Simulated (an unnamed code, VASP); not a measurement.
**Cross-check of C (Graphite 3R) between VASP and the unnamed code**

Aim: how closely do two programs agree when they are given the same cell, functional and k mesh? The cell is taken from a series of runs on this material, whose earlier steps may have relaxed, scaled, displaced or heated it; both programs get it as it stands.

Main program and level: unnamed code; plane waves, with VASP 6.6.1 beside it; PBEsol.

## (1) Set-up

The structure is trigonal, space group R-3m (No. 166). Conventional cell: a = 2.459 Å, b = 2.459 Å, c = 10.842 Å, α = 90.00°, β = 90.00°, γ = 120.00°. C has 3 C at 1.42 Å nearest.

## (2) the unnamed code: zone-centre phonons, PBEsol, pair 1

The unnamed code runs on its default PAW (the set named soft_2) files.

Second derivatives magnify differences that forces hide, and they need a tight electronic threshold.

Contents of input.yaml:

```yaml
crystal:
  lattice:
    - [1.2294456117, 0.7098207549, 3.6140264073]
    - [-1.2294456117, 0.7098207549, 3.6140264073]
    - [0.0, -1.4196415098, 3.6140264073]
  atoms:
    - { symbol: C, position: [0.8333592495, 0.8333592495, 0.8333592495] }
    - { symbol: C, position: [0.1666407505, 0.1666407505, 0.1666407505] }
kpoints:
  mp_grid: { grid: [18, 18, 18] }
hamiltonian:
  xc: pbesol
scf:
  occupations: { method: fixed }
output:
  eigenvalues: true
phonons:
  method: dfpt
  qmesh: [2, 2, 2]
  temperatures: { t_max: 1000, t_step: 50 }
  qpath:
    path:
      - [[0.0, 0.0, 0.0], [0.5, 0.5, 0.5], [0.80761614, 0.19238386, 0.5]]
      - [[0.5, -0.19238386, 0.19238386], [0.5, 0.0, 0.0], [0.0, 0.0, 0.0], [0.34619193, -0.34619193, 0.0]]
      - [[0.65380807, 0.0, 0.34619193], [0.5, 0.0, 0.5], [0.0, 0.0, 0.0]]
    npoints: 10
basis:
  ecutwfc: 360
```

Started as:

```
> dft run input.yaml --threads 4 --pin off --max-ram 7168MiB --backend cpu --events-out ev --progress --plain --runs-dir out
```

Numbers of over 12 decimals in the logs are rounded to 6 here.

The log of the run:

```text
Warning: basis.ecutwfc = 360 eV is below the records' recommended 420 eV, and the density's cutoff is lower with it unless basis.ecutrho_ratio is high enough to keep the records' density cutoff: compare with a run at a higher cutoff
Engine: dft, aarch64-unknown-linux-gnu
Pseudopotentials: kind: paw
Pseudopotential: C, paw, valence charge 4, recommended cutoff 420 eV (normal), C.paw
Functional definition: PBEsol
  exchange = pbesol_x
  correlation = pbesol_c
Crystal: 2 atoms, lattice volume = 18.923 Å³
Basis set: ecut = 360 eV, 281 PW (Γ), exchange–correlation on 50×50×50 points (8 copies of the dense FFT grid, shifted against one another)
Bands: 8, of which v1, the nominal top of the filled ones, is band 4 counted from 1 (3 counted from 0)
Symmetry: 12 space group operations
k-points: 580 of 5832
Non-local potential: C, projectors of the file, l = 0: 2, l = 1: 2, l = 2: 1
PAW form: soft (Blöchl's): semilocal exchange-correlation on the pseudo side does not see the compensation charge
PAW frozen core: C, regenerated for the run's functional, and the local potential with it (the file was generated under x = pbe(κ = 0.804, μ = 0.219515), c = pbe(β = 0.066725))
PAW one-centre angular grid: C, 110 points (default); XC on 64 Gauss nodes
Initial density: superposition of atomic densities (neutral atoms: chi_scale 0, normalization atom), corrected by the library's trained network
Initial wavefunctions: pseudopotential atomic-orbital guess
Functional: x = pbesol(κ = 0.804, μ = 0.123457), c = pbesol(β = 0.046)
SCF iter   1: F=—  HF=-493.343903 eV  |F-HF|=—  |Δ(HF+E_count)|=         —  Δρ=4.34e-3  dr2=1.50e-3  ethr=1.77e-3  ⟨swp⟩=3.7  Hψ=26098  notcnv=0  defer=918
preconditioner: auto → none  [insulator: Δε(μ)=0.429 eV  Ē_g=18.184 eV  n_scr=2 (ndim 8)  ℏωp=24.1 eV  f_vac=0.067  ε∞_Penn≈2.8]
SCF iter   2: F=—  HF=-493.344265 eV  |F-HF|=—  |Δ(HF+E_count)|=   3.62e-4  Δρ=1.91e-3  dr2=2.51e-4  ethr=1.88e-5  ⟨swp⟩=2.8  Hψ=12306  notcnv=0  defer=1152
SCF iter   3: F=—  HF=-493.344405 eV  |F-HF|=—  |Δ(HF+E_count)|=   1.39e-4  Δρ=2.63e-4  dr2=4.72e-6  ethr=3.14e-6  ⟨swp⟩=2.9  Hψ=8032  notcnv=0  defer=1145
SCF iter   4: F=—  HF=-493.344410 eV  |F-HF|=—  |Δ(HF+E_count)|=   5.24e-6  Δρ=6.92e-5  dr2=2.70e-7  ethr=5.90e-8  ⟨swp⟩=2.9  Hψ=6932  notcnv=0  defer=8
SCF iter   5: F=—  HF=-493.344411 eV  |F-HF|=—  |Δ(HF+E_count)|=   1.16e-6  Δρ=9.08e-6  dr2=1.56e-8  ethr=3.38e-9  ⟨swp⟩=2.1  Hψ=6873  notcnv=0
SCF iter   6: F=—  HF=-493.344411 eV  |F-HF|=—  |Δ(HF+E_count)|=   6.17e-9  Δρ=2.60e-6  dr2=1.00e-9  ethr=1.95e-10  ⟨swp⟩=2.3  Hψ=6844  notcnv=0
SCF iter   7: F=-493.344411 eV  HF=-493.344411 eV  |F-HF|=6.71e-12  |Δ(HF+E_count)|=  4.34e-10  Δρ=2.36e-7  dr2=9.87e-12  ethr=1.00e-12  ⟨swp⟩=6.0  Hψ=28645  notcnv=0
SCF 1 converged in 7 iterations: F = -493.344411 eV  dr2 = 9.87e-12
  greatest PAW one-centre occupation: 0.672 electrons in one spin orbital (limit 2), on the C atom at site 1 (counted from 0), in its partial waves of l = 0
NSCF: frozen V_eff on 580 k-points
NSCF: frozen V_eff on 1550 k-points
DFPT response loops at q = (0, 0, 0) (fractional): preconditioner auto → none (the input reference at scf.mixing.eps_inf says where Resta's filter doesn't serve); β = 0.50; Broyden in place of MSR1
NSCF: frozen V_eff on 3100 k-points
DFPT response loops at q = (0, 0, -0.5) (fractional): preconditioner auto → Resta (q_TF=auto, 2.364 Å⁻¹)  ε∞=11.8 (no band partly filled); β = 1.00, the filter's whole step (`scf.mixing.beta` (0.50) is not read by the response loops at its default; to damp them type it under 1.00, their step now; it binds the ground state too); Broyden in place of MSR1
NSCF: frozen V_eff on 5840 k-points
DFPT response loops at q = (0, -0.5, -0.5) (fractional): mixed as the last ones told, above
NSCF: frozen V_eff on 3100 k-points
DFPT response loops at q = (-0.5, -0.5, -0.5) (fractional): mixed as the last ones told, above
WARN: phonons: 45 modes above zero would be rigid motions if what is in doubt were free, and are counted in the zero-point energy, free energy, entropy and heat capacity. With what each adds to F at 1000 K, by the weight of its row in the mesh: 2.57 cm⁻¹ (-0.000 eV; rigid weight 1.000, of which rotation 0.000), 2.57 cm⁻¹ (-0.000 eV; rigid weight 1.000, of which rotation 0.000), 5.11 cm⁻¹ (-0.000 eV; rigid weight 1.000, of which rotation 0.000), 5.11 cm⁻¹ (-0.000 eV; rigid weight 1.000, of which rotation 0.000), 5.20 cm⁻¹ (-0.000 eV; rigid weight 1.000, of which rotation 0.000), 7.60 cm⁻¹ (-0.000 eV; [rest of the remark cut]
SCF converged after 7 iterations
Free energy (F): -493.344411 eV
Harris-Foulkes:  -493.344411 eV  (|F-HF|=6.71e-12)
Internal energy: -493.344411 eV  (E = F + TS)
E sigma→0 (E₀):  -493.344411 eV
Fermi energy:    5.955121 eV
--- Per-component energies (eV) ---
  E_band       = -23.888555
  E_kinetic    = 181.808796
  E_local      = -346.646892  (includes V_loc(G=0)·N_el)
  E_nonlocal   = 54.493067
  E_hartree    = 109.303682
  E_xc         = -95.238510
  E_vxc        = -118.368783  (∫ρ·V_xc dr)
  E_paw        = -190.857718  (= ΣΔE_a)
  E_vpaw       = -13.782104  (= ΣTr[D̂ρ^β])
  E_aug_tail   = 0.000053  (compensation charges beyond the density's cutoff)
  E_ewald      = -206.249090
  E_core_change = 0.042201  (= ΣΔE_core)
  E_smearing   = -0.000000  (= −TS)
  E_closure    = 0.000000  (closes the sum)
  Σ components = -493.344411   (vs F -493.344411, Δ=0.00e0)
--- Band table (eV; the first three rows and the last of 580) ---
  k-point 0: bands = ["-13.4628", "-0.8227", "3.1826", "3.1826", "9.6956", "14.5560", "14.5560", "17.6909"]
  k-point 1: bands = ["-13.3885", "-0.7433", "2.8800", "3.0198", "9.8009", "14.5937", "14.8725", "17.4161"]
  k-point 2: bands = ["-13.1660", "-0.5026", "2.0607", "2.5994", "10.1167", "14.6454", "15.7687", "16.6781"]
  k-point 579: bands = ["-13.2938", "-2.1827", "3.1655", "3.1655", "14.5282", "14.5282", "14.8815", "17.7717"]
--- Phonons (Γ-DFPT): 2 representative perturbations + reference (Σ response iterations 6) ---
  ASR residual: 1.968e-4 → 0.000e0 eV/Å²; symmetrization residual: 1.563e-13 eV/Å²
  ASR residual per site (eV/Å²): 1.97e-4 1.97e-4
  Γ frequencies (cm⁻¹): 0.00 0.00 0.00 871.10 1583.26 1583.26
--- Phonons (arbitrary-q DFPT): 4 irreducible q on the 2×2×2 mesh ---
  q = [0.0000, 0.0000, 0.0000] (star 1, of the zone-centre solve; hermiticity 5.13e-16, symmetrization 2.57e-15): -0.00 -0.00 0.00 871.10 1583.26 1583.26
  q = [0.0000, 0.0000, -0.5000] (star 3, 3 solved perturbations on 1550 of 5832 k-point pairs; hermiticity 5.61e-6, symmetrization 2.25e-6): 469.88 617.89 626.37 1337.25 1361.95 1420.31
  q = [0.0000, -0.5000, -0.5000] (star 3, 2 solved perturbations in 4470 linear systems a pass and spin channel, the states on 2920 of 5832 k-point pairs; hermiticity 3.06e-6, symmetrization 1.60e-6): 472.94 617.88 628.16 1336.44 1359.85 1420.22
  q = [-0.5000, -0.5000, -0.5000] (star 1, 2 solved perturbations in 2130 linear systems a pass and spin channel, the states on 1550 of 5832 k-point pairs; hermiticity 3.07e-6, symmetrization 7.66e-7): 24.60 24.60 49.72 872.70 1584.42 1584.42
  sum rule: each row above includes the acoustic sum rule's correction from the zone centre's row sums; it moved no ω² by more than (2.11 cm⁻¹)²
  mesh force constants: q→R imaginary residual 0.00e0; ASR residual 1.968e-4 → 0.000e0 eV/Å²; symmetrization residual 3.553e-14 eV/Å²
  interpolated dispersion: 73 rows × 6 modes
  density of states and harmonic sums: on the 30×30×30 q-mesh, interpolated from the force constants of a 2×2×2 supercell (no non-analytic term)
  largest difference from the sums on the solved wave vectors: F 3.77e-2 eV, S 4.79e-5 and C_V 3.20e-5 eV/K
  zero-point energy: 0.346252 eV/cell   skipped modes (ω ≤ 0): 3   rigid motions above zero, counted: 45   left out of the sums: 1.85e-5 of the cell's modes: C_V's classical limit lies that fraction below 3 k_B per atom; for a crystal, a wire or a layer, F and S can be off by more, and a phonons.interpolated_qmesh denser along its periods is the remedy for the sampling
```

It took 33 s on 4 threads of Arm Neoverse V2, shared host.

## (3) VASP: zone-centre phonons, PBEsol, pair 1

The same cell, functional and mesh now go to VASP, with its own data sets.

Lines of VASP's logs that name or quote its potential files are left out.

Contents of INCAR:

```
SYSTEM = C
PREC = Accurate
ENCUT = 600
EDIFF = 1E-08
NELM = 120
ISMEAR = 0
SIGMA = 0.01
LREAL = .FALSE.
ALGO = Normal
GGA = PS
NBANDS = 10
LORBIT = 11
LWAVE = .FALSE.
LCHARG = .FALSE.
ISIF = 2
IBRION = 8
LASPH = .TRUE.
GGA_COMPAT = .FALSE.
EFERMI = MIDGAP
KPAR = 2
```

Contents of POSCAR:

```
C
1.0
    1.2294456117      0.7098207549      3.6140264073
   -1.2294456117      0.7098207549      3.6140264073
    0.0000000000     -1.4196415098      3.6140264073
C
2
Direct
    0.8333592495      0.8333592495      0.8333592495
    0.1666407505      0.1666407505      0.1666407505
```

Contents of KPOINTS:

```
Automatic mesh
0
Gamma
18 18 18
0 0 0
```

PAW data sets: C (PBE family, release 64).

Started as:

```
> mpirun -np 2 vasp_std
```

The log of the run:

```text
[banner, memory and clock lines left out]
running    2 mpi-ranks, on    1 nodes
 distrk:  each k-point on    1 cores,    2 groups
 distr:  one band on    1 cores,    1 groups

 POSCAR found type information on POSCAR C
 POSCAR found :  1 types and       2 ions
|                                                                             |
|               ----> ADVICE to this user running VASP <----                  |
|                                                                             |
|     You enforced a specific xc type in the INCAR file but a different       |
|     [... a line on the potential file left out ...]
|     I HOPE YOU KNOW WHAT YOU ARE DOING!                                     |
|                                                                             |

 LDA part: xc-table for (Slater+PW92), standard interpolation
 POSCAR, INCAR and KPOINTS ok, starting setup
 FFT: planning ... GRIDC
 FFT: planning ... GRID_SOFT
 FFT: planning ... GRID
 WAVECAR not read
 entering main loop
       N       E                     dE             d eps       ncg     rms          rms(c)
DAV:   1     0.101818183852E+02    0.10182E+02   -0.49338E+03 11712   0.811E+02
DAV:   2    -0.197658361946E+02   -0.29948E+02   -0.28449E+02 15914   0.144E+02
DAV:   3    -0.205088408055E+02   -0.74300E+00   -0.74156E+00 14554   0.205E+01
DAV:   4    -0.205119331126E+02   -0.30923E-02   -0.30918E-02 14116   0.156E+00
DAV:   5    -0.205119458120E+02   -0.12699E-04   -0.12699E-04 14302   0.894E-02    0.640E+00
DAV:   6    -0.195896143593E+02    0.92233E+00   -0.83116E-01 12954   0.557E+00    0.369E+00
DAV:   7    -0.192917510393E+02    0.29786E+00   -0.93222E-01 13286   0.596E+00    0.965E-01
DAV:   8    -0.192947805546E+02   -0.30295E-02   -0.22543E-02 13108   0.102E+00    0.131E-01
DAV:   9    -0.192944947348E+02    0.28582E-03   -0.59927E-04 13408   0.165E-01    0.699E-02
DAV:  10    -0.192945774574E+02   -0.82723E-04   -0.24089E-04 12596   0.106E-01    0.323E-02
DAV:  11    -0.192945784665E+02   -0.10092E-05   -0.10155E-05 14482   0.198E-02    0.789E-03
DAV:  12    -0.192945792247E+02   -0.75821E-06   -0.10088E-06 12648   0.677E-03    0.139E-03
DAV:  13    -0.192945791519E+02    0.72870E-07   -0.12847E-07 14974   0.232E-03    0.787E-04
DAV:  14    -0.192945791504E+02    0.15078E-08   -0.29722E-09  9320   0.418E-04
   1 F= -.19294579E+02 E0= -.19294579E+02  d E =0.000000E+00
 Linear response reoptimize wavefunctions to high precision
DAV:   1    -0.192945791547E+02   -0.43558E-08   -0.17507E-09 13648   0.285E-04
DAV:   2    -0.192945791547E+02   -0.18190E-11   -0.22662E-11  6526   0.412E-05
 Linear response DOF=           2
 Linear response progress:
  Degree of freedom:   1/  2
       N       E                     dE             d eps       ncg     rms          rms(c)
RMM:   1    -0.128074219925E+00   -0.12807E+00    0.31598E-03134707   0.224E+00
RMM:   2    -0.118188033228E+00    0.98862E-02   -0.26376E-03 92064   0.433E-01    0.235E-01
RMM:   3    -0.118189016177E+00   -0.98295E-06   -0.46830E-04 91144   0.168E-01    0.127E-01
RMM:   4    -0.119157887378E+00   -0.96887E-03   -0.49647E-04 89620   0.165E-01    0.148E-02
RMM:   5    -0.119126057087E+00    0.31830E-04   -0.59110E-06 98134   0.199E-02    0.133E-03
RMM:   6    -0.119125038380E+00    0.10187E-05   -0.29786E-08 99502   0.177E-03    0.672E-04
RMM:   7    -0.119120585447E+00    0.44529E-05    0.48727E-08101809   0.442E-04    0.935E-05
RMM:   8    -0.119121512371E+00   -0.92692E-06    0.71809E-08100034   0.167E-04    0.221E-05
RMM:   9    -0.119121325505E+00    0.18687E-06    0.50937E-07105087   0.465E-05    0.289E-06
RMM:  10    -0.119121318725E+00    0.67803E-08   -0.16599E-08108697   0.175E-05    0.784E-07
 first order change of Fermi-energy   0.22827E-05
 force on displaced ion       1 direction 1 : -55.088  -0.008   0.000
 Linear response progress:
  Degree of freedom:   2/  2
       N       E                     dE             d eps       ncg     rms          rms(c)
RMM:   1    -0.124453551391E+00   -0.12445E+00    0.60717E-02 22650   0.204E+00
RMM:   2    -0.125019019644E+00   -0.56547E-03   -0.12477E-03 18130   0.269E-01    0.186E-01
RMM:   3    -0.124877421711E+00    0.14160E-03   -0.35728E-04 17695   0.132E-01    0.960E-02
RMM:   4    -0.125103404384E+00   -0.22598E-03   -0.17177E-04 17728   0.941E-02    0.215E-02
RMM:   5    -0.124956833580E+00    0.14657E-03   -0.55182E-06 19127   0.175E-02    0.174E-03
RMM:   6    -0.124950555080E+00    0.62785E-05   -0.50668E-08 19974   0.178E-03    0.665E-04
RMM:   7    -0.124941924853E+00    0.86302E-05   -0.14463E-08 19148   0.849E-04    0.103E-04
RMM:   8    -0.124942108064E+00   -0.18321E-06   -0.21760E-09 20334   0.133E-04    0.613E-05
RMM:   9    -0.124942306796E+00   -0.19873E-06   -0.22609E-09 19405   0.143E-04    0.576E-06
RMM:  10    -0.124942299579E+00    0.72168E-08   -0.17065E-09 20927   0.227E-05    0.310E-06
 first order change of Fermi-energy   0.25336E-01
 force on displaced ion       1 direction 3 :   0.000   0.000 -16.728
 Linear response finished
```

Hardware: 2 MPI ranks of Intel Xeon Platinum 8488C (Sapphire Rapids), shared host.

Parts of OUTCAR (step 3):

```text
ion  position               nearest neighbor table
   1  0.833  0.833  0.833-   2 1.42   2 1.42   2 1.42
   2  0.167  0.167  0.167-   1 1.42   1 1.42   1 1.42

  LATTYP: Found a trigonal (rhomboedric) cell.
 ALAT       =     3.8828557646
 COS(alpha) =     0.7994853440

 Subroutine GETGRP returns: Found 12 space group operations
 (whereof 12 operations were pure point group operations)

The static configuration has the point symmetry D_3d.

 Found    580 irreducible k-points:

   k-points           NKPTS =    580   k-points in BZ     NKDIM =    580   number of bands    NBANDS=     10

   dimension x,y,z NGX =    32 NGY =   32 NGZ =   32
   dimension x,y,z NGXF=    64 NGYF=   64 NGZF=   64

   ENCUT  =  600.0 eV  44.10 Ry    6.64 a.u.   7.76  7.76  7.76*2*pi/ulx,y,z

   NELECT =       8.0000    total number of electrons

 k-points in reciprocal lattice and weights: Automatic mesh
   0.00000000  0.00000000  0.00000000       0.000
   0.05555556  0.00000000  0.00000000       0.001
   0.11111111  0.00000000  0.00000000       0.001
   0.16666667  0.00000000  0.00000000       0.001
   0.22222222  0.00000000  0.00000000       0.001
   0.27777778  0.00000000  0.00000000       0.001
   0.33333333  0.00000000 -0.00000000       0.001
   0.38888889  0.00000000  0.00000000       0.001
   0.44444444  0.00000000  0.00000000       0.001
[...]
-0.44444444  0.50000000  0.44444444       0.001
   0.50000000  0.50000000  0.50000000       0.000

 average (electrostatic) potential at core
       1 -51.4529       2 -51.4529

  Total        0.0602564      0.0602564     -0.0336037      0.0000000      0.0000000      0.0000000
  in kB        5.1016775      5.1016775     -2.8450939      0.0000000      0.0000000      0.0000000
  external PRESSURE =       2.4527537 kB  Pullay stress =       0.0000000 kB

  energy-cutoff  :      600.00
  volume of cell :       18.92
      direct lattice vectors                 reciprocal lattice vectors
     1.229445612  0.709820755  3.614026407     0.406687368  0.234801061  0.092233231
    -1.229445612  0.709820755  3.614026407    -0.406687368  0.234801061  0.092233231
     0.000000000 -1.419641510  3.614026407     0.000000000 -0.469602123  0.092233231

 POSITION                                       TOTAL-FORCE (eV/Angst)
 -----------------------------------------------------------------------------------
      0.00000      0.00000      9.03535         0.000000      0.000000     -0.000126
      0.00000      0.00000      1.80673         0.000000      0.000000      0.000126
 -----------------------------------------------------------------------------------
    total drift:                               -0.000000     -0.000000      0.000000

 Eigenvectors and eigenvalues of the dynamical matrix
 ----------------------------------------------------

   1 f  =   47.346463 THz   297.486598 2PiTHz 1579.307993 cm-1   195.809147 meV
             X         Y         Z           dx          dy          dz
      0.000000  0.000000  9.035347     0.000000   -0.707107    0.000000
      0.000000  0.000000  1.806732     0.000000    0.707107    0.000000

   2 f  =   47.346463 THz   297.486598 2PiTHz 1579.307993 cm-1   195.809147 meV
             X         Y         Z           dx          dy          dz
      0.000000  0.000000  9.035347     0.707107    0.000000    0.000000
      0.000000  0.000000  1.806732    -0.707107   -0.000000    0.000000

   3 f  =   26.091740 THz   163.939239 2PiTHz  870.326771 cm-1   107.906718 meV
             X         Y         Z           dx          dy          dz
      0.000000  0.000000  9.035347     0.000000    0.000000   -0.707107
      0.000000  0.000000  1.806732    -0.000000    0.000000    0.707107

   4 f  =    0.000000 THz     0.000000 2PiTHz    0.000000 cm-1     0.000000 meV
             X         Y         Z           dx          dy          dz
      0.000000  0.000000  9.035347     0.707042    0.009561   -0.000000
      0.000000  0.000000  1.806732     0.707042    0.009561    0.000000

   5 f  =    0.000000 THz     0.000000 2PiTHz    0.000000 cm-1     0.000000 meV
             X         Y         Z           dx          dy          dz
      0.000000  0.000000  9.035347    -0.000000   -0.000000    0.707107
      0.000000  0.000000  1.806732     0.000000    0.000000    0.707107

   6 f/i=    0.000000 THz     0.000003 2PiTHz    0.000013 cm-1     0.000002 meV
             X         Y         Z           dx          dy          dz
      0.000000  0.000000  9.035347    -0.009561    0.707042    0.000000
      0.000000  0.000000  1.806732    -0.009561    0.707042    0.000000

 ELASTIC MODULI CONTR FROM IONIC RELAXATION (kBar)
 Direction    XX          YY          ZZ          XY          YZ          ZX
 --------------------------------------------------------------------------------
 XX        -245.5811    245.5767      0.0095     -0.0000      0.1803     -0.0000
 YY         245.5767   -245.5811      0.0095      0.0000     -0.1803      0.0000
 ZZ           0.0095      0.0095     -0.0410      0.0000      0.0000      0.0000
 XY          -0.0000      0.0000      0.0000   -245.5789      0.0000     -0.3542
 YZ           0.1803     -0.1803      0.0000      0.0000     -0.0001      0.0000
 ZX          -0.0000      0.0000      0.0000     -0.3542      0.0000     -0.0005
 --------------------------------------------------------------------------------
```

## (4) Comparison

Known differences besides the potentials themselves: fixed occupations in the unnamed code, narrow Gaussian smearing in VASP; VASP's run holds the zone centre alone; the cutoff is 360 eV in the unnamed code and 600 eV in VASP; the unnamed code makes its cores anew for this functional, VASP keeps those of its PBE data sets; the unnamed code's log warns that its cutoff lies below the recommended one. Total energies have different zeros and are not compared.

Compared:

| quantity | unnamed code | VASP | difference |
| --- | --- | --- | --- |
| optical mode 1 (cm⁻¹) | 871.1 | 870.3 | +0.09 % |
| optical mode 2 to 3 (cm⁻¹) | 1583.3 | 1579.3 | +0.25 % |

Modes are paired by rising frequency, not by their patterns, so a pair may set unlike modes beside each other; they are those without the splitting of longitudinal modes.

(Continued in part 2 of 2.)

[Lines on the potential files, build, host, timing and source positions are cut from VASP's logs without a mark.]

[Logs are printed without paths, hosts, clocks, repeated set-up lines and the standing remarks that a program may print on its own settings, such as how far it seeks lower states.]

[Hosts, paths, dates, database ids (printed as entryN), source tags and the programs' standing remarks are cut or masked in the printed files.]

[VASP runs that did not converge can be left out without a line of their own.]
